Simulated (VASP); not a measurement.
# NaTl (Fd-3m) in VASP: further runs

NaTl is run at these levels: r2SCAN; tasks: single point.

Everything below comes from runs of VASP 6.6.1. Logs are shortened: lines on timing, memory, paths and dates and some standing lists are left out, and cuts for length are marked.

### 1 The cell of the first run

It takes space group Fd-3m (No. 227, cubic). The conventional cell has a = 7.492 Å, b = 7.492 Å, c = 7.492 Å, α = 90.00°, β = 90.00°, γ = 90.00°. Na (site symmetry -43m) has 4 Na at 3.24 Å and 10 Tl at 3.24 to 3.75 Å within 4.3 Å. Tl (site symmetry -43m) has 10 Na at 3.24 to 3.75 Å and 4 Tl at 3.24 Å within 4.3 Å.

### 2 Single point, r2SCAN

The input, POSCAR:

```
NaTl
1.0
    0.0000000000      3.7460483107      3.7460483107
    3.7460483107      0.0000000000      3.7460483107
    3.7460483107      3.7460483107      0.0000000000
Na Tl
2 2
Direct
    0.5000000000      0.5000000000      0.5000000000
    0.7500000000      0.7500000000      0.7500000000
    0.0000000000      0.0000000000      0.0000000000
    0.2500000000      0.2500000000      0.2500000000
```

The input, INCAR.step1:

```
SYSTEM = NaTl
PREC = Accurate
ENCUT = 520
ISMEAR = 0
SIGMA = 0.1
LREAL = .False.
LASPH = .True.
NELM = 80
NBANDS = 28
GGA = PE
ALGO = Normal
EDIFF = 1E-4
LWAVE = .True.
LCHARG = .False.
```

The input, INCAR.step2:

```
SYSTEM = NaTl
PREC = Accurate
ENCUT = 520
EDIFF = 1E-7
ISMEAR = 0
SIGMA = 0.1
LREAL = .False.
LASPH = .True.
NELM = 80
ALGO = Normal
ISIF = 2
LWAVE = .False.
LCHARG = .False.
METAGGA = R2SCAN
LMIXTAU = .True.
NBANDS = 28
ISTART = 1
```

The input, KPOINTS:

```
regular mesh
0
Gamma
  10 10 10
  0 0 0
```

Potentials or basis: VASP PAW PBE potentials, release 64 (Na_pv, Tl_d).

Started as:

```console
$ cat potpaw_PBE.64/Na_pv/POTCAR potpaw_PBE.64/Tl_d/POTCAR > POTCAR
$ cp INCAR.step1 INCAR
$ mpirun -np 1 vasp_std > vasp.out
$ cp INCAR.step2 INCAR
$ mpirun -np 1 vasp_std > vasp.out
```

OUTCAR:

```text
SYSTEM = NaTl
   PREC = Accurate
   ENCUT = 520
   EDIFF = 1E-7
   ISMEAR = 0
   LREAL = .False.
   LASPH = .True.
   NELM = 80
   ISIF = 2
   METAGGA = R2SCAN
   ISTART = 1

 ion  position               nearest neighbor table
   1  0.500  0.500  0.500-   4 3.24   4 3.24   4 3.24   4 3.24
   2  0.750  0.750  0.750-   3 3.24   3 3.24   3 3.24   3 3.24
   3  0.000  0.000  0.000-   2 3.24   2 3.24   2 3.24   4 3.24   4 3.24   4 3.24   4 3.24   2 3.24

   4  0.250  0.250  0.250-   3 3.24   3 3.24   3 3.24   1 3.24   1 3.24   1 3.24   3 3.24   1 3.24

  LATTYP: Found a face centered cubic cell.
 ALAT       =     7.4920966214

  Lattice vectors:

 A1 = (   0.0000000000,   3.7460483107,   3.7460483107)
 A2 = (   3.7460483107,   0.0000000000,   3.7460483107)
 A3 = (   3.7460483107,   3.7460483107,   0.0000000000)

Analysis of symmetry for initial positions (statically):
=====================================================================
 Subroutine PRICEL returns:
 Original cell was already a primitive cell.

 Routine SETGRP: Setting up the symmetry group for a
 face centered cubic supercell.

 Subroutine GETGRP returns: Found 48 space group operations
 (whereof 24 operations were pure point group operations)
 out of a pool of 48 trial point group operations.

The static configuration has the point symmetry T_d .
 The point group associated with its full space group is O_h .

Analysis of symmetry for dynamics (positions and initial velocities):
=====================================================================
 Subroutine PRICEL returns:
 Original cell was already a primitive cell.

 Routine SETGRP: Setting up the symmetry group for a
 face centered cubic supercell.

 Subroutine GETGRP returns: Found 48 space group operations
 (whereof 24 operations were pure point group operations)
 out of a pool of 48 trial point group operations.

The dynamic configuration has the point symmetry T_d .
 The point group associated with its full space group is O_h .

 Subroutine INISYM returns: Found 48 space group operations
 (whereof 24 operations are pure point group operations),
 and found     1 'primitive' translations

----------------------------------------------------------------------------------------

                                     Primitive cell

  volume of cell :     105.1357

  direct lattice vectors                    reciprocal lattice vectors
     0.000000000  3.746048311  3.746048311    -0.133473986  0.133473986  0.133473986
     3.746048311  0.000000000  3.746048311     0.133473986 -0.133473986  0.133473986
     3.746048311  3.746048311  0.000000000     0.133473986  0.133473986 -0.133473986

  length of vectors
     5.297712326  5.297712326  5.297712326     0.231183725  0.231183725  0.231183725

  position of ions in fractional coordinates (direct lattice)
     0.500000000  0.500000000  0.500000000
     0.750000000  0.750000000  0.750000000
     0.000000000  0.000000000  0.000000000
     0.250000000  0.250000000  0.250000000

  ion indices of the primitive-cell ions
   primitive index   ion index
                 1           1
                 2           2
                 3           3
                 4           4

----------------------------------------------------------------------------------------

 KPOINTS: regular mesh

Automatic generation of k-mesh.
 Grid dimensions read from file:
 generate k-points for:   10   10   10

 Generating k-lattice:

  Cartesian coordinates                     Fractional coordinates (reciprocal lattice)
    -0.013347399  0.013347399  0.013347399     0.100000000  0.000000000  0.000000000
     0.013347399 -0.013347399  0.013347399     0.000000000  0.100000000  0.000000000
     0.013347399  0.013347399 -0.013347399     0.000000000  0.000000000  0.100000000

  Length of vectors
     0.023118373  0.023118373  0.023118373

  Shift w.r.t. Gamma in fractional coordinates (k-lattice)
     0.000000000  0.000000000  0.000000000

 Subroutine IBZKPT returns following result:
 ===========================================

 Found     47 irreducible k-points:

 Following reciprocal coordinates:
            Coordinates               Weight
  0.000000  0.000000  0.000000      1.000000
  0.100000  0.000000  0.000000      8.000000
  0.200000  0.000000  0.000000      8.000000
  0.300000  0.000000  0.000000      8.000000
  0.400000  0.000000  0.000000      8.000000
  0.500000  0.000000  0.000000      4.000000
[... 16 lines left out ...]
  0.300000  0.300000  0.000000      6.000000
  0.400000  0.300000  0.000000     24.000000
 [... further k-points ...]
   k-points           NKPTS =     47   k-points in BZ     NKDIM =     47   number of bands    NBANDS=     28
   number of dos      NEDOS =    301   number of ions     NIONS =      4
   total plane-waves  NPLWV =  64000
   dimension x,y,z NGX =    40 NGY =   40 NGZ =   40
   dimension x,y,z NGXF=    80 NGYF=   80 NGZF=   80
   ions per type =               2   2
   NGX,Y,Z   is equivalent  to a cutoff of  12.55, 12.55, 12.55 a.u.
   NGXF,Y,Z  is equivalent  to a cutoff of  25.10, 25.10, 25.10 a.u.
 SYSTEM =  NaTl
   PREC   = accura    normal or accurate (medium, high low for compatibility)
   ISTART =      1    job   : 0-new  1-cont  2-samecut
   ICHARG =      0    charge: 1-file 2-atom 10-const
   ISPIN  =      1    spin polarized calculation?
   LNONCOLLINEAR =      F non collinear calculations
   LSORBIT =      F    spin-orbit coupling
   LASPH  =      T    aspherical Exc in radial PAW
   ENCUT  =  520.0 eV  38.22 Ry    6.18 a.u.   9.85  9.85  9.85*2*pi/ulx,y,z
   NELM   =     80;   NELMIN=  2; NELMDL=  0     # of ELM steps
   EDIFF  = 0.1E-06   stopping-criterion for ELM
   LREAL  =      F    real-space projection
   EDIFFG = 0.1E-05   stopping-criterion for IOM
   NSW    =      0    number of steps for IOM
   IBRION =     -1    ionic relax: 0-MD 1-quasi-New 2-CG
   NFREE  =      0    steps in history (QN), initial steepest desc. (CG)
   ISIF   =      2    stress and relaxation
   ISYM   =      2    0-nonsym 1-usesym 2-fastsym
   POTIM  = 0.5000    time-step for ionic-motion
   TEBEG  =    0.0;   TEEND  =   0.0 temperature during run
   PSTRESS=    0.0 pullay stress
   NELECT =      40.0000    total number of electrons
   NUPDOWN=      -1.0000    fix difference up-down
   EMIN   =  10.00;   EMAX   =-10.00  energy-range for DOS
   EFERMI =   0.00;   METHOD = LEGACY
   ISMEAR =     0;   SIGMA  =   0.10  broadening in eV -4-tet -1-fermi 0-gaus
   EFERMI_NEDOS =   21; number of points for ismear=-14 and -15
   IALGO  =     38    algorithm
   IMIX   =      4    mixing-type and parameters
     AMIX     =   0.40;   BMIX     =  1.00
     AMIX_MAG =   1.60;   BMIX_MAG =  1.00
  volume/ion in A,a.u.               =      26.28       177.37
  Fermi-wavevector in a.u.,A,eV,Ry     =   1.186255  2.241697 19.146137  1.407201
  Thomas-Fermi vector in A             =   2.322432
   LORBIT       =      0    0 simple, 1 ext, 2 COOP (PROOUT), +10 PAW based schemes
   METAGGA = R2SCAN    functional components
   LHFCALC =     F    Hartree Fock is set to
   AEXX    =    0.0000 exact exchange contribution
   IVDW    =     0    specifies the selected vdW correction
   LEPSILON=     F    determine dielectric tensor
   LRPA    =     F    only Hartree local field effects (RPA)
 non-spin polarized calculation
 Gauss-broadening in eV      SIGMA  =   0.10
  energy-cutoff  :      520.00
  volume of cell :      105.14
 maximum number of plane-waves:      2874
   NGX = 19   NGY = 19   NGZ = 19

 number of electron      40.0000011 magnetization

 Free energy of the ion-electron system (eV)
  ---------------------------------------------------
  ext. energy  EPLUGINS =         0.00000000
  ---------------------------------------------------
  free energy    TOTEN  =      -114.15004100 eV

  energy without entropy =     -114.14315938  energy(sigma->0) =     -114.14660019

 E-fermi :   4.6222     XC(G=0):  -9.6620

 val. band max:        4.6218096962   @ k =  -0.4000   0.1000   0.0000
 cond. band min:       4.6289502188   @ k =   0.5000   0.4000   0.0000
 fundamental gap:      0.0071405226
 Fermi energy:         4.6222221019

 k-point     1 :       0.0000    0.0000    0.0000
  band No.  band energies     occupation
      1     -21.7772      2.00000
      2     -21.7768      2.00000
      3     -21.7768      2.00000
      4     -21.7427      2.00000
      5     -21.7423      2.00000
      6     -21.7423      2.00000
[... 20 lines left out ...]
     27       9.8136      0.00000
     28       9.8140      0.00000

 k-point     2 :       0.1000    0.0000    0.0000
  band No.  band energies     occupation
      1     -21.7776      2.00000
      2     -21.7772      2.00000
      3     -21.7768      2.00000
      4     -21.7425      2.00000
      5     -21.7422      2.00000
      6     -21.7419      2.00000
[... 20 lines left out ...]
     27       9.4358      0.00000
     28       9.7186      0.00000

 k-point     3 :       0.2000    0.0000    0.0000
  band No.  band energies     occupation
      1     -21.7787      2.00000
      2     -21.7784      2.00000
      3     -21.7770      2.00000
      4     -21.7428      2.00000
      5     -21.7412      2.00000
      6     -21.7408      2.00000
[... 20 lines left out ...]
     27       9.1999      0.00000
     28      10.1463      0.00000

 k-point     4 :       0.3000    0.0000    0.0000
  band No.  band energies     occupation
      1     -21.7800      2.00000
      2     -21.7797      2.00000
      3     -21.7772      2.00000
      4     -21.7430      2.00000
      5     -21.7399      2.00000
      6     -21.7396      2.00000
[... 20 lines left out ...]
     27       9.5306      0.00000
     28      11.7932      0.00000

 k-point     5 :       0.4000    0.0000    0.0000
  band No.  band energies     occupation
      1     -21.7810      2.00000
      2     -21.7807      2.00000
      3     -21.7774      2.00000
      4     -21.7432      2.00000
      5     -21.7390      2.00000
      6     -21.7386      2.00000
[... 20 lines left out ...]
     27      10.2428      0.00000
     28      12.7368      0.00000

 k-point     6 :       0.5000    0.0000    0.0000
  band No.  band energies     occupation
      1     -21.7814      2.00000
      2     -21.7810      2.00000
      3     -21.7775      2.00000
      4     -21.7432      2.00000
      5     -21.7386      2.00000
      6     -21.7383      2.00000
[... 463 lines left out ...]
      5     -21.7385      2.00000
      6     -21.7356      2.00000
[... 20 lines left out ...]
     27      11.1606      0.00000
     28      12.0390      0.00000

 k-point    22 :      -0.2000    0.2000    0.0000
  band No.  band energies     occupation
      1     -21.7829      2.00000
      2     -21.7800      2.00000
      3     -21.7740      2.00000
      4     -21.7459      2.00000
      5     -21.7398      2.00000
      6     -21.7370      2.00000
[... 20 lines left out ...]
     27      10.7395      0.00000
     28      11.7992      0.00000

 k-point    23 :       0.3000    0.3000    0.0000
  band No.  band energies     occupation
      1     -21.7829      2.00000
      2     -21.7827      2.00000
      3     -21.7702      2.00000
      4     -21.7502      2.00000
      5     -21.7369      2.00000
      6     -21.7367      2.00000
[... 20 lines left out ...]
     27      11.4316      0.00000
     28      11.4319      0.00000

 k-point    24 :       0.4000    0.3000    0.0000
  band No.  band energies     occupation
      1     -21.7840      2.00000
      2     -21.7838      2.00000
      3     -21.7682      2.00000
      4     -21.7523      2.00000
      5     -21.7361      2.00000
      6     -21.7356      2.00000
[... 20 lines left out ...]
     27      11.5838      0.00000
     28      12.3757      0.00000

 [... further k-points ...]

------------------------ aborting loop because EDIFF is reached ----------------------------------------

  FORCE on cell =-STRESS in cart. coord.  units (eV):
  Direction    XX          YY          ZZ          XY          YZ          ZX
  --------------------------------------------------------------------------------------
  -------------------------------------------------------------------------------------
  Total       -0.0825249     -0.0825249     -0.0825249     -0.0000000      0.0000000     -0.0000000
  in kB       -1.2576092     -1.2576092     -1.2576092     -0.0000000      0.0000000     -0.0000000
  external PRESSURE =      -1.2576092 kB  Pullay stress =       0.0000000 kB

 VOLUME and BASIS-vectors are now :
 -----------------------------------------------------------------------------
  energy-cutoff  :      520.00
  volume of cell :      105.14
      direct lattice vectors                 reciprocal lattice vectors
     0.000000000  3.746048311  3.746048311    -0.133473986  0.133473986  0.133473986
     3.746048311  0.000000000  3.746048311     0.133473986 -0.133473986  0.133473986
     3.746048311  3.746048311  0.000000000     0.133473986  0.133473986 -0.133473986

 POSITION                                       TOTAL-FORCE (eV/Angst)
 -----------------------------------------------------------------------------------
      3.74605      3.74605      3.74605        -0.000000     -0.000000      0.000000
      5.61907      5.61907      5.61907         0.000000      0.000000      0.000000
      0.00000      0.00000      0.00000        -0.000000     -0.000000     -0.000000
      1.87302      1.87302      1.87302         0.000000      0.000000     -0.000000
 -----------------------------------------------------------------------------------
    total drift:                               -0.000000      0.000000      0.000000

  FREE ENERGIE OF THE ION-ELECTRON SYSTEM (eV)
  ---------------------------------------------------
  free  energy   TOTEN  =      -114.1500409962 eV

  energy  without entropy=     -114.1431593794  energy(sigma->0) =     -114.14660019
```

It took 4.5 min on 1 thread of Intel Xeon 6975P-C (Granite Rapids), shared host; peak memory 0.32 GiB.

Results:

* Free energy: -114.1500 eV
* Pressure: -0.1 GPa
* Band gap on the k mesh: zero (bands 20 and 21 overlap by 1.25 eV)

Caveat: the PAW data sets were made with another functional, which shifts forces and pressure a little; spin-orbit coupling is left out, which moves the levels of the heavy elements.

### 3 Single point, r2SCAN (equal strain along all axes, cell held: -3.0 %)

The input, POSCAR:

```
NaTl
1.0
    0.0000000000      3.6336668614      3.6336668614
    3.6336668614      0.0000000000      3.6336668614
    3.6336668614      3.6336668614      0.0000000000
Na Tl
2 2
Direct
    0.5000000000      0.5000000000      0.5000000000
    0.7500000000      0.7500000000      0.7500000000
    0.0000000000      0.0000000000      0.0000000000
    0.2500000000      0.2500000000      0.2500000000
```

The input, INCAR.step1:

```
  ALGO = Normal
  EDIFF = 1E-4
  ENCUT = 520
  GGA = PE
  ISMEAR = 0
  LASPH = T
  LCHARG = F
  LREAL = F
  LWAVE = T
  NBANDS = 28
  NELM = 60
  PREC = Accurate
  SIGMA = 0.1
```

The input, INCAR.step2:

```
  ALGO = Normal
  EDIFF = 1E-6
  ENCUT = 520
  ISIF = 2
  ISMEAR = 0
  ISTART = 1
  LASPH = T
  LCHARG = F
  LMIXTAU = T
  LREAL = F
  LWAVE = F
  METAGGA = R2SCAN
  NBANDS = 28
  NELM = 60
  PREC = Accurate
  SIGMA = 0.1
```

The input, KPOINTS:

```
k-points
0
Gamma
  12 12 12
```

Potentials or basis: VASP PAW PBE potentials, release 64 (Na_pv, Tl_d).

Started as:

```console
$ cat potpaw_PBE.64/Na_pv/POTCAR potpaw_PBE.64/Tl_d/POTCAR > POTCAR
$ cp INCAR.step1 INCAR
$ mpirun -np 1 vasp_std > vasp.out
$ cp INCAR.step2 INCAR
$ mpirun -np 1 vasp_std > vasp.out
```

Run time: 4.4 min. Hardware: 1 thread of Intel Xeon 6975P-C (Granite Rapids), shared host; peak memory 0.35 GiB.

Results (log left out):

* Free energy: -114.0879 eV
* Pressure: 2.6 GPa
* Band gap on the k mesh: zero (bands 20 and 21 overlap by 1.38 eV)

Levels at points of the mesh, in eV from the Fermi level:
```tsv
k point	band 18	band 19	band 20	band 21	band 22	band 23
(0.00, 0.00, 0.00)	-2.53	0.73	0.73	0.73	1.72	1.72
(0.50, 0.00, 0.00)	-6.16	-1.11	-0.65	-0.65	2.51	2.51
(0.50, 0.50, 0.00)	-7.20	-2.03	-2.03	0.05	0.05	6.75
```

Caveat: the cell differs from its parent crystal (equal strain along all axes, cell held: -3.0 %); the PAW data sets were made with another functional, which shifts forces and pressure a little; spin-orbit coupling is left out, which moves the levels of the heavy elements.

### 4 Single point, r2SCAN (equal strain along all axes, cell held: -2.0 %)

The input, POSCAR:

```
NaTl
1.0
    0.0000000000      3.6711273445      3.6711273445
    3.6711273445      0.0000000000      3.6711273445
    3.6711273445      3.6711273445      0.0000000000
Na Tl
2 2
Direct
    0.5000000000      0.5000000000      0.5000000000
    0.7500000000      0.7500000000      0.7500000000
    0.0000000000      0.0000000000      0.0000000000
    0.2500000000      0.2500000000      0.2500000000
```

The input, INCAR.step1:

```
SYSTEM = NaTl
PREC = Accurate ; ENCUT = 520
ISMEAR = 0 ; SIGMA = 0.1
LREAL = .FALSE. ; LASPH = .TRUE.
NELM = 100 ; NBANDS = 28
GGA = PE ; ALGO = Normal
EDIFF = 1E-4 ; LWAVE = .TRUE.
LCHARG = .FALSE.
```

The input, INCAR.step2:

```
SYSTEM = NaTl
PREC = Accurate ; ENCUT = 520
EDIFF = 1E-6 ; ISMEAR = 0
SIGMA = 0.1 ; LREAL = .FALSE.
LASPH = .TRUE. ; NELM = 100
ALGO = Normal ; ISIF = 2
LWAVE = .FALSE. ; LCHARG = .FALSE.
METAGGA = R2SCAN ; LMIXTAU = .TRUE.
NBANDS = 28 ; ISTART = 1
```

The input, KPOINTS:

```
Automatic mesh
0
G
  12 12 12
  0 0 0
```

Started as:

```console
$ cat potpaw_PBE.64/Na_pv/POTCAR potpaw_PBE.64/Tl_d/POTCAR > POTCAR
$ cp INCAR.step1 INCAR
$ mpirun -np 1 vasp_std > vasp.out
$ cp INCAR.step2 INCAR
$ mpirun -np 1 vasp_std > vasp.out
```

Run time: 5.2 min. Hardware: 1 thread of Intel Xeon 6975P-C (Granite Rapids), shared host; peak memory 0.36 GiB.

Results (log left out):

```yaml
Free_energy: -114.1254 eV
Pressure: 1.5 GPa
Band_gap_on_the_k_mesh: zero (bands 20 and 21 overlap by 1.34 eV)
```

Levels at points of the mesh, in eV from the Fermi level:
| k point | band 18 | band 19 | band 20 | band 21 | band 22 | band 23 |
| --- | --- | --- | --- | --- | --- | --- |
| (0.00, 0.00, 0.00) | -2.65 | 0.75 | 0.75 | 0.75 | 1.72 | 1.72 |
| (0.50, 0.00, 0.00) | -6.06 | -1.15 | -0.59 | -0.59 | 2.47 | 2.48 |
| (0.50, 0.50, 0.00) | -7.10 | -1.94 | -1.94 | 0.04 | 0.04 | 6.61 |

Caveat: the cell differs from its parent crystal (equal strain along all axes, cell held: -2.0 %); the PAW data sets were made with another functional, which shifts forces and pressure a little; spin-orbit coupling is left out, which moves the levels of the heavy elements.

### 5 Overview

```tsv
cell	k mesh	gap on the mesh (eV)	pressure (GPa)
a = 5.298 Å, angles 60.0°, 4 atoms	10 × 10 × 10	none	-0.1
a = 5.139 Å, angles 60.0°, 4 atoms	12 × 12 × 12	none	2.6
a = 5.192 Å, angles 60.0°, 4 atoms	12 × 12 × 12	none	1.5
```

Alike in all rows: task single point; level r2SCAN; potentials or basis VASP PAW PBE potentials, release 64 (Na_pv, Tl_d); no spin polarisation; cutoff (eV) 520; smearing gaussian 0.1 eV.

Caveats: the PAW data sets were made with another functional, which shifts forces and pressure a little; spin-orbit coupling is left out, which moves the levels of the heavy elements.

Absolute energies hang on the potentials; compare differences alone.
